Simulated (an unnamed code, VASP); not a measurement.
**Cross-check of CaS between VASP and the unnamed code**

Wanted: the spread between two codes on one cell, functional and k mesh. The cell is taken from a series of VASP runs on this material, whose earlier steps may have relaxed, scaled or displaced it; both programs get it as it stands.

Calculated with the unnamed code; plane waves, with VASP 6.6.1 beside it; band structure at PBE, single point at PBE and band structure at PBE, spin-orbit coupling.

## 1. The starting structure

Symmetry: Fm-3m, No. 225, cubic system. The conventional cell has a = 5.686 Å, b = 5.686 Å, c = 5.686 Å, α = 90.00°, β = 90.00°, γ = 90.00°. Nearest to Ca lie 6 S at 2.84 Å. S has 6 Ca at 2.84 Å nearest. Farther neighbours and most contacts between anions are not listed.

## 2. The unnamed code: band structure, PBE

The unnamed code runs on its default PAW (the set named soft_2) files.

The same path points are solved in both programs, so levels can be compared one by one.

The input, input.yaml:

```yaml
crystal:
  lattice:
    - [0.0, 2.843, 2.843]
    - [2.843, 0.0, 2.843]
    - [2.843, 2.843, 0.0]
  atoms:
    - { symbol: Ca, position: [0.0, 0.0, 0.0] }
    - { symbol: S, position: [0.5, 0.5, 0.5] }
hamiltonian:
  xc: pbe
  pseudopotentials: { kind: paw }
kpoints:
  mp_grid: { grid: [12, 12, 12] }
  band_path:
    path:
      - [0.0, 0.0, 0.0]
      - [0.17391, 0.0, 0.17391]
      - [0.34783, 0.0, 0.34783]
      - [0.5, 0.0, 0.5]
      - [0.5, 0.08696, 0.58696]
      - [0.5, 0.18478, 0.68478]
      - [0.49457, 0.25543, 0.75]
      - [0.45109, 0.29891, 0.75]
      - [0.40761, 0.34239, 0.75]
      - [0.34239, 0.34239, 0.68478]
      - [0.21196, 0.21196, 0.42391]
      - [0.08152, 0.08152, 0.16304]
      - [0.04348, 0.04348, 0.04348]
      - [0.23913, 0.23913, 0.23913]
      - [0.41304, 0.41304, 0.41304]
      - [0.5163, 0.46739, 0.5163]
      - [0.55978, 0.38043, 0.55978]
      - [0.6087, 0.28261, 0.6087]
      - [0.60326, 0.25, 0.64674]
      - [0.55978, 0.25, 0.69022]
      - [0.5163, 0.25, 0.7337]
      - [0.5, 0.30435, 0.69565]
      - [0.5, 0.3913, 0.6087]
      - [0.5, 0.47826, 0.52174]
      - [0.47283, 0.47283, 0.55435]
      - [0.42391, 0.42391, 0.65217]
      - [0.38043, 0.38043, 0.73913]
      - [0.59239, 0.18478, 0.59239]
      - [0.54891, 0.09783, 0.54891]
      - [0.5, 0.0, 0.5]
    npoints: 1
scf:
  occupations: { method: gaussian, width: 0.02 }
  n_extra_bands: 7
output:
  forces: true
  stress: true
  eigenvalues: true
```

The run is started by

```
$ dft run input.yaml --threads 2 --pin off --max-ram 4608MiB --backend cpu --events-out ev --progress --plain --runs-dir out
```

Numbers of over 12 decimals in the logs are rounded to 6 here.

The log of the run:

```text
scf.n_extra_bands = 7 over 8 filled bands (N_el = 16.0): the run solves 15 bands
Engine: dft, x86_64-unknown-linux-gnu
Pseudopotentials: kind: paw
Pseudopotential: Ca, paw, valence charge 10, recommended cutoff 420 eV (normal), Ca.paw
Pseudopotential: S, paw, valence charge 6, recommended cutoff 420 eV (normal), S.paw
Functional definition: PBE
  parameter kappa = 0.804
  parameter beta = 0.066725
  exchange = pbe_x(kappa = kappa, mu = beta*pi^2/3)
  correlation = pbe_c(beta = beta)
Crystal: 2 atoms, lattice volume = 45.958 Å³
Basis set: ecut = 420 eV, 893 PW (Γ), exchange–correlation on 54×54×54 points (8 copies of the dense FFT grid, shifted against one another)
Bands: 15, of which v1, the nominal top of the filled ones, is band 8 counted from 1 (7 counted from 0)
Symmetry: 48 space group operations
Space group: Fm-3m (ITA 225), of the structure as read, at distance tolerance 3.6e-5 Å
k-points: 72 of 1728
Non-local potential: Ca, projectors of the file, l = 0: 3, l = 1: 2, l = 2: 2
Non-local potential: S, projectors of the file, l = 0: 2, l = 1: 2, l = 2: 2
PAW form: soft (Blöchl's): semilocal exchange-correlation on the pseudo side does not see the compensation charge
PAW one-centre angular grid: Ca, 110 points (default); XC on 64 Gauss nodes
PAW one-centre angular grid: S, 110 points (default); XC on 64 Gauss nodes
Initial density: superposition of atomic densities (neutral atoms: chi_scale 0, normalization atom), corrected by the library's trained network
Initial wavefunctions: pseudopotential atomic-orbital guess
Functional: x = pbe(κ = 0.804, μ = 0.219515), c = pbe(β = 0.066725)
SCF iter   1: F=—  HF=-2723.260612 eV  |F-HF|=—  |Δ(HF+E_count)|=         —  Δρ=3.88e-4  dr2=5.33e-5  ethr=1.77e-3  ⟨swp⟩=7.2  Hψ=7228  notcnv=0  defer=3
preconditioner: auto → none  [insulator: Δε(μ)=2.346 eV  Ē_g=17.419 eV  σ=0.020 eV  W_gap=1.00  n_scr=14 (ndim 8)  ℏωp=20.5 eV  f_vac=0.000  D(μ)=0.00/eV (n_scr^D=0)  ε∞_Penn≈2.4]
SCF iter   2: F=—  HF=-2723.260599 eV  |F-HF|=—  |Δ(HF+E_count)|=   1.28e-5  Δρ=4.72e-4  dr2=1.91e-4  ethr=3.33e-7  ⟨swp⟩=3.0  Hψ=2656  notcnv=0  defer=81
SCF iter   3: F=—  HF=-2723.260561 eV  |F-HF|=—  |Δ(HF+E_count)|=   3.77e-5  Δρ=2.35e-4  dr2=4.38e-5  ethr=3.33e-7  ⟨swp⟩=2.0  Hψ=1216  notcnv=0  defer=81
SCF iter   4: F=—  HF=-2723.260571 eV  |F-HF|=—  |Δ(HF+E_count)|=   9.41e-6  Δρ=5.01e-5  dr2=1.77e-6  ethr=2.74e-7  ⟨swp⟩=2.9  Hψ=1477  notcnv=0  defer=81
SCF iter   5: F=—  HF=-2723.260571 eV  |F-HF|=—  |Δ(HF+E_count)|=   1.77e-7  Δρ=2.67e-5  dr2=6.17e-7  ethr=1.11e-8  ⟨swp⟩=1.7  Hψ=1116  notcnv=0  defer=81
SCF iter   6: F=—  HF=-2723.260571 eV  |F-HF|=—  |Δ(HF+E_count)|=   1.45e-7  Δρ=1.36e-5  dr2=1.66e-7  ethr=3.85e-9  ⟨swp⟩=1.4  Hψ=1048  notcnv=0  defer=81
SCF iter   7: F=-2723.260571 eV  HF=-2723.260571 eV  |F-HF|=1.67e-8  |Δ(HF+E_count)|=   5.13e-8  Δρ=4.67e-6  dr2=1.95e-8  ethr=6.25e-10  ⟨swp⟩=7.6  Hψ=4376  notcnv=0
SCF 1 converged in 7 iterations: F = -2723.260571 eV  dr2 = 1.95e-8
  greatest PAW one-centre occupation: 0.995 electrons in one spin orbital (limit 2), on the Ca atom at site 0 (counted from 0), in its partial waves of l = 0
NSCF: frozen V_eff on 30 k-points
SCF converged after 7 iterations
Free energy (F): -2723.260571 eV
Harris-Foulkes:  -2723.260571 eV  (|F-HF|=1.67e-8)
Internal energy: -2723.260571 eV  (E = F + TS)
E sigma→0 (E₀):  -2723.260571 eV
Fermi energy:    7.193705 eV
--- Per-component energies (eV) ---
  E_band       = -133.793469
  E_kinetic    = 386.703958
  E_local      = -821.691239  (includes V_loc(G=0)·N_el)
  E_nonlocal   = 91.689068
  E_hartree    = 269.947909
  E_xc         = -236.099378
  E_vxc        = -260.926105  (∫ρ·V_xc dr)
  E_paw        = -1458.676792  (= ΣΔE_a)
  E_vpaw       = -69.466045  (= ΣTr[D̂ρ^β])
  E_aug_tail   = -0.000004  (compensation charges beyond the density's cutoff)
  E_ewald      = -955.134092
  E_smearing   = -0.000000  (= −TS)
  E_closure    = -0.000000  (closes the sum)
  Σ components = -2723.260571   (vs F -2723.260571, Δ=0.00e0)
--- Forces (eV/Å), atoms counted from 1 ---
  atom   1  Ca    -0.00000000     0.00000000     0.00000000
  atom   2  S      0.00000000    -0.00000000    -0.00000000
  max |Σ_I F_I| component: 3.09e-30 eV/Å
--- Stress (GPa, compression-positive) ---
        0.794694      -0.000000      -0.000000
        0.000000       0.794694      -0.000000
       -0.000000      -0.000000       0.794694
  P = ⅓ Tr σ = 0.7947 GPa (7.947 kbar)
--- Band table (eV; the first three rows and the last of 72) ---
  k-point 0: bands = [... 4 lower, -5.3175, 6.0179, 6.0179, 6.0179, 10.1815, 10.1815, 10.1815, 10.2021, ... 3 higher]
  k-point 1: bands = [... 4 lower, -5.2682, 5.6923, 5.9104, 5.9104, 10.1786, 10.2878, 10.2878, 10.5753, ... 3 higher]
  k-point 2: bands = [... 4 lower, -5.1306, 4.9723, 5.6493, 5.6493, 10.1964, 10.5715, 10.5715, 11.4275, ... 3 higher]
  k-point 71: bands = [... 4 lower, -4.5725, 4.2301, 4.2301, 4.4634, 10.8474, 10.8474, 12.0245, 12.4591, ... 3 higher]
```

Run time: 1.4 s. Hardware: 2 threads of Intel Xeon Platinum 8488C (Sapphire Rapids), shared host; peak memory 0.36 GiB; 2.4 s of CPU time.

In the SCF lines HF is the Harris–Foulkes energy and dr2 the Hartree energy of the density residual, in eV; the loop may stop once dr2 is under the threshold and the program's other checks hold. Hψ counts applications of the Hamiltonian.

## 3. VASP: band structure, PBE

The same cell, functional, mesh and smearing now go to VASP, with its own data sets and cutoff.

Lines of VASP's logs that name or quote its potential files are left out.

The input, INCAR:

```
SYSTEM = CaS
PREC = Accurate
ENCUT = 400
EDIFF = 1E-06
NELM = 100
ISMEAR = 0
SIGMA = 0.02
LREAL = .FALSE.
ALGO = Normal
GGA = PE
NBANDS = 20
LORBIT = 11
LWAVE = .FALSE.
LCHARG = .FALSE.
KPAR = 4
ISIF = 2
```

The input, POSCAR:

```
CaS
1.0
    0.0000000000      2.8430000000      2.8430000000
    2.8430000000      0.0000000000      2.8430000000
    2.8430000000      2.8430000000      0.0000000000
Ca S
1 1
Direct
    0.0000000000      0.0000000000      0.0000000000
    0.5000000000      0.5000000000      0.5000000000
```

The input, KPOINTS:

```
Automatic mesh
0
Gamma
12 12 12
0 0 0
```

The input, KPOINTS_OPT:

```
Line mode
24
Line-mode
Reciprocal
  0.00000000   0.00000000   0.00000000 GAMMA
  0.50000000   0.00000000   0.50000000 X

  0.50000000   0.00000000   0.50000000 X
  0.50000000   0.25000000   0.75000000 W

  0.50000000   0.25000000   0.75000000 W
  0.37500000   0.37500000   0.75000000 K

  0.37500000   0.37500000   0.75000000 K
  0.00000000   0.00000000   0.00000000 GAMMA

  0.00000000   0.00000000   0.00000000 GAMMA
  0.50000000   0.50000000   0.50000000 L

  0.50000000   0.50000000   0.50000000 L
  0.62500000   0.25000000   0.62500000 U

  0.62500000   0.25000000   0.62500000 U
  0.50000000   0.25000000   0.75000000 W

  0.50000000   0.25000000   0.75000000 W
  0.50000000   0.50000000   0.50000000 L

  0.50000000   0.50000000   0.50000000 L
  0.37500000   0.37500000   0.75000000 K

  0.62500000   0.25000000   0.62500000 U
  0.50000000   0.00000000   0.50000000 X
```

PAW data sets: Ca_sv and S (PBE family, release 64).

The run is started by

```
$ mpirun -np 4 vasp_std
```

The log of the run:

```text
[banner, memory and clock lines left out]
running    4 mpi-ranks, on    1 nodes
 distrk:  each k-point on    1 cores,    4 groups
 distr:  one band on    1 cores,    1 groups

 POSCAR found type information on POSCAR CaS
 POSCAR found :  2 types and       2 ions
 LDA part: xc-table for (Slater+PW92), standard interpolation
 POSCAR, INCAR and KPOINTS ok, starting setup
 FFT: planning ... GRIDC
 FFT: planning ... GRID_SOFT
 FFT: planning ... GRID
 WAVECAR not read
 entering main loop
       N       E                     dE             d eps       ncg     rms          rms(c)
DAV:   1     0.100486279493E+03    0.10049E+03   -0.62400E+03  2888   0.617E+02
DAV:   2    -0.637193234480E+01   -0.10686E+03   -0.10097E+03  3308   0.189E+02
DAV:   3    -0.104607891661E+02   -0.40889E+01   -0.40457E+01  3660   0.355E+01
DAV:   4    -0.106173083305E+02   -0.15652E+00   -0.15627E+00  4096   0.594E+00
DAV:   5    -0.106180813687E+02   -0.77304E-03   -0.77302E-03  3556   0.462E-01    0.505E+00
DAV:   6    -0.103634571906E+02    0.25462E+00   -0.22937E-01  3420   0.241E+00    0.332E+00
DAV:   7    -0.103557718279E+02    0.76854E-02   -0.85773E-02  3804   0.155E+00    0.183E+00
DAV:   8    -0.103625935867E+02   -0.68218E-02   -0.16456E-02  3308   0.887E-01    0.461E-01
DAV:   9    -0.103620174088E+02    0.57618E-03   -0.67734E-04  3240   0.255E-01    0.721E-02
DAV:  10    -0.103622661127E+02   -0.24870E-03   -0.17951E-04  3564   0.804E-02    0.216E-02
DAV:  11    -0.103623031498E+02   -0.37037E-04   -0.45358E-05  3216   0.385E-02    0.234E-02
DAV:  12    -0.103623036781E+02   -0.52837E-06   -0.31305E-06  3268   0.108E-02
   1 F= -.10362304E+02 E0= -.10362304E+02  d E =-.811707E-29
 Start KPOINTS_OPT (optional k-point list driver)
k-point batch [1-72\240]
       N       E                     dE             ncg
DAV:   1    -0.540266073268E+04   -0.37240E+05     2880
DAV:   2    -0.130376970706E+05   -0.76350E+04     3408
DAV:   3    -0.133145130583E+05   -0.27682E+03     3664
DAV:   4    -0.133234561743E+05   -0.89431E+01     4028
DAV:   5    -0.133235060486E+05   -0.49874E-01     3576
DAV:   6    -0.133235068003E+05   -0.75169E-03     4020
DAV:   7    -0.133235068144E+05   -0.14084E-04     3120
DAV:   8    -0.133235068152E+05   -0.84582E-06     2084
[...]
k-point batch [217-240\240]
       N       E                     dE             ncg
DAV:   1     0.205662249571E+05   -0.13919E+05      960
DAV:   2     0.181195277752E+05   -0.24467E+04     1176
DAV:   3     0.180291145482E+05   -0.90413E+02     1252
DAV:   4     0.180258506969E+05   -0.32639E+01     1268
DAV:   5     0.180258395919E+05   -0.11105E-01     1240
DAV:   6     0.180258394037E+05   -0.18826E-03     1288
DAV:   7     0.180258394030E+05   -0.69301E-06     1032
```

From OUTCAR (step 3):

```text
ion  position               nearest neighbor table
   1  0.000  0.000  0.000-   2 2.84   2 2.84   2 2.84   2 2.84   2 2.84   2 2.84
   2  0.500  0.500  0.500-   1 2.84   1 2.84   1 2.84   1 2.84   1 2.84   1 2.84

  LATTYP: Found a face centered cubic cell.
 ALAT       =     5.6860000000

 Subroutine GETGRP returns: Found 48 space group operations
 (whereof 48 operations were pure point group operations)

The static configuration has the point symmetry O_h .

 Found     72 irreducible k-points:

   k-points           NKPTS =     72   k-points in BZ     NKDIM =     72   number of bands    NBANDS=     20

   dimension x,y,z NGX =    28 NGY =   28 NGZ =   28
   dimension x,y,z NGXF=    56 NGYF=   56 NGZF=   56

   ENCUT  =  400.0 eV  29.40 Ry    5.42 a.u.   6.56  6.56  6.56*2*pi/ulx,y,z

   NELECT =      16.0000    total number of electrons

 k-points in reciprocal lattice and weights: Automatic mesh
   0.00000000  0.00000000  0.00000000       0.001
   0.08333333  0.00000000  0.00000000       0.005
   0.16666667  0.00000000  0.00000000       0.005
   0.25000000  0.00000000  0.00000000       0.005
   0.33333333  0.00000000  0.00000000       0.005
   0.41666667  0.00000000  0.00000000       0.005
   0.50000000  0.00000000  0.00000000       0.002
   0.08333333  0.08333333  0.00000000       0.003
   0.16666667  0.08333333  0.00000000       0.014
[...]
-0.33333333  0.50000000  0.16666667       0.007
  -0.25000000  0.50000000  0.25000000       0.003

 average (electrostatic) potential at core
       1 -45.2730       2 -86.7578

 E-fermi :   2.9124

 k-point     1 :       0.0000    0.0000    0.0000
  band No.  band energies     occupation
    ...
      4     -17.3992      2.00000
      5      -8.5795      2.00000
      6       2.7626      2.00000
      7       2.7626      2.00000
      8       2.7626      2.00000
      9       6.9259      0.00000
     10       6.9259      0.00000
     11       6.9259      0.00000
     12       6.9383      0.00000
     13       7.5254      0.00000
    ...

 k-point     2 :       0.0833    0.0000    0.0000
  band No.  band energies     occupation
    ...
      4     -17.4001      2.00000
      5      -8.5300      2.00000
      6       2.4362      2.00000
      7       2.6544      2.00000
      8       2.6544      2.00000
      9       6.9220      0.00000
     10       7.0326      0.00000
     11       7.0326      0.00000
     12       7.3131      0.00000
     13       7.7123      0.00000
    ...

 k-point     3 :       0.1667    0.0000    0.0000
  band No.  band energies     occupation
    ...
      4     -17.4025      2.00000
      5      -8.3915      2.00000
      6       1.7147      2.00000
      7       2.3920      2.00000
      8       2.3920      2.00000
      9       6.9403      0.00000
     10       7.3175      0.00000
     11       7.3175      0.00000
     12       8.1660      0.00000
     13       8.2315      0.00000
    ...

  Total        0.2752586      0.2752586      0.2752586      0.0000000     -0.0000000      0.0000000
  in kB        9.5960155      9.5960155      9.5960155      0.0000000     -0.0000000      0.0000000
  external PRESSURE =       9.5960155 kB  Pullay stress =       0.0000000 kB

  energy-cutoff  :      400.00
  volume of cell :       45.96
      direct lattice vectors                 reciprocal lattice vectors
     0.000000000  2.843000000  2.843000000    -0.175870559  0.175870559  0.175870559
     2.843000000  0.000000000  2.843000000     0.175870559 -0.175870559  0.175870559
     2.843000000  2.843000000  0.000000000     0.175870559  0.175870559 -0.175870559

 POSITION                                       TOTAL-FORCE (eV/Angst)
 -----------------------------------------------------------------------------------
      0.00000      0.00000      0.00000        -0.000000     -0.000000     -0.000000
      2.84300      2.84300      2.84300         0.000000      0.000000      0.000000
 -----------------------------------------------------------------------------------
    total drift:                                0.000000      0.000000      0.000000

  FREE ENERGIE OF THE ION-ELECTRON SYSTEM (eV)
  ---------------------------------------------------
  free  energy   TOTEN  =       -10.3623036781 eV

  energy  without entropy=      -10.3623036781  energy(sigma->0) =      -10.36230368

 total charge
# of ion       s       p       d       tot
------------------------------------------
    1        2.032   5.858   0.244   8.133
    2        1.314   2.476   0.000   3.790
--------------------------------------------------
tot          3.346   8.334   0.244  11.924

[... 3 further parts left out ...]
```

The run ends at a pressure of 0.96 GPa.

## 4. Comparison

Known differences besides the potentials themselves: the cutoff is 420 eV in the unnamed code and 400 eV in VASP; VASP leaves aspherical gradient terms in its spheres out (LASPH is not set), the unnamed code keeps them. Total energies have different zeros and are not compared.

The two programs side by side:

| quantity | unnamed code | VASP | difference |
| --- | --- | --- | --- |
| pressure (GPa) | 0.79 | 0.96 | -0.16 |
| gap over the path points (eV) | 2.352 | 2.346 | +0.006 |

Levels at points of the path, from each program's valence-band top (eV; 3 filled, then empty):

| k (reciprocal lattice) | unnamed code | VASP |
| --- | --- | --- |
| 0.000 0.000 0.000 | 0.00 0.00 0.00 4.16 4.16 4.16 | 0.00 0.00 0.00 4.16 4.16 4.16 |
| 0.174 0.000 0.174 | -1.39 -0.34 -0.34 3.54 4.82 4.96 | -1.39 -0.34 -0.34 3.53 4.82 4.97 |
| 0.348 0.000 0.348 | -2.30 -0.71 -0.71 2.65 5.41 5.77 | -2.30 -0.71 -0.71 2.64 5.42 5.77 |
| 0.500 0.000 0.500 | -2.29 -0.81 -0.81 2.35 5.60 6.04 | -2.29 -0.81 -0.81 2.35 5.62 6.04 |
| 0.500 0.087 0.587 | -2.23 -1.03 -1.02 2.77 5.76 6.48 | -2.23 -1.03 -1.02 2.77 5.76 6.49 |
| 0.500 0.185 0.685 | -2.02 -1.50 -1.45 3.91 5.70 5.94 | -2.02 -1.50 -1.45 3.91 5.71 5.95 |
| 0.495 0.255 0.750 | -1.81 -1.77 -1.55 4.75 4.91 6.01 | -1.81 -1.77 -1.55 4.75 4.91 6.02 |
| 0.451 0.299 0.750 | -1.95 -1.80 -1.32 4.18 5.51 6.11 | -1.95 -1.80 -1.33 4.18 5.52 6.11 |
| 0.408 0.342 0.750 | -2.03 -1.86 -1.09 3.78 6.05 6.35 | -2.03 -1.86 -1.09 3.78 6.06 6.36 |
| 0.342 0.342 0.685 | -2.18 -1.90 -1.09 4.26 6.04 6.23 | -2.18 -1.90 -1.09 4.26 6.04 6.24 |

Among the levels compared at these points, filled levels agree within 6 meV and empty ones within 12 meV.

## 5. The unnamed code: single point, PBE

With cell and atoms fixed, the geometry can't cause a difference; cores, projectors, grids and the points listed under the comparison can.

The cell is taken from a series of VASP runs on this material, whose earlier steps may have relaxed, scaled or displaced it; both programs get it as it stands.

input.yaml, the sections that differ from step 2:

```yaml
kpoints:
  mp_grid: { grid: [8, 8, 8] }
scf:
  occupations: { method: gaussian, width: 0.02 }
  n_extra_bands: 4
# crystal, hamiltonian, output: as in step 2
```

The run is started by

```
$ dft run input.yaml --threads 2 --pin off --max-ram 4608MiB --backend cpu --events-out ev --progress --plain --runs-dir out
```

The log of the run:

```text
[...]
Crystal: 2 atoms, lattice volume = 45.958 Å³
Basis set: ecut = 420 eV, 893 PW (Γ), exchange–correlation on 54×54×54 points (8 copies of the dense FFT grid, shifted against one another)
Bands: 12, of which v1, the nominal top of the filled ones, is band 8 counted from 1 (7 counted from 0)
Symmetry: 48 space group operations
[...]
k-points: 29 of 512
[...]
--- Band table (eV; the first three rows and the last of 29) ---
  k-point 0: bands = [... 4 lower, -5.3174, 6.0179, 6.0179, 6.0179, 10.1815, 10.1815, 10.1815, 10.2021]
  k-point 1: bands = [... 4 lower, -5.2090, 5.3567, 5.7919, 5.7919, 10.1804, 10.4106, 10.4106, 10.9703]
  k-point 2: bands = [... 4 lower, -4.9339, 4.1895, 5.3470, 5.3470, 10.3071, 10.9919, 10.9919, 12.2031]
  k-point 28: bands = [... 4 lower, -4.5724, 4.2302, 4.2302, 4.4634, 10.8474, 10.8474, 12.0245, 12.4591]
[key lines of the parts left out:]
SCF converged after 6 iterations
Free energy (F): -2723.260535 eV
Fermi energy:    7.193750 eV
P = ⅓ Tr σ = 0.7954 GPa (7.954 kbar)
```

Run time: 0.54 s. Hardware: 2 threads; peak memory 0.32 GiB.

The run ends at a pressure of 0.80 GPa.

(Part 1 of 2 ends here.)

[Lines on the potential files, build, host, timing and source positions are cut from VASP's logs without a mark.]

[Logs are printed without paths, hosts, clocks, repeated set-up lines and the standing remarks that a program may print on its own settings, such as how far it seeks lower states.]

[Hosts, paths, dates, database ids (printed as entryN), source tags and the programs' standing remarks are cut or masked in the printed files.]
